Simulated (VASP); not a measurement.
Energy against volume of Pd (fcc). All values below come from r2SCAN meta-GGA, VASP's PBE PAW potentials (set 64) (plane waves; VASP).

```json
[
 {"V (Å³/atom)": "14.094", "E (eV/atom)": "-22.91245"},
 {"V (Å³/atom)": "14.544", "E (eV/atom)": "-22.93929"},
 {"V (Å³/atom)": "14.994", "E (eV/atom)": "-22.94706"},
 {"V (Å³/atom)": "15.444", "E (eV/atom)": "-22.93918"},
 {"V (Å³/atom)": "15.894", "E (eV/atom)": "-22.91852"}
]
```

**Question.** Fit a third-order Birch-Murnaghan equation of state.

**Answer.** 
* **volume per atom**: 14.98 Å³/atom
* **bulk modulus**: 186 GPa
* **pressure derivative of the bulk modulus**: 5.64
* **lattice constant a**: 3.913 Å

Measured: bulk modulus 195 GPa at 0 K (computed value off by -4.7 %), as given by Vázquez-Parga, Fernández-Martínez, Viñes, J. Chem. Theory Comput. (2023), doi:10.1021/acs.jctc.3c00612, Supporting … [zero-point energy and finite temperature contributions removed]; a 3.876 Å at 0 K (computed value off by +1.0 %), as given by Daniel Mejia-Rodriguez et al., Physical Review B (2018), arXiv:1807.09216 [static lattice: zero-point anharmonic expansion removed].

The compound is Pd in the fcc structure. It was relaxed first.
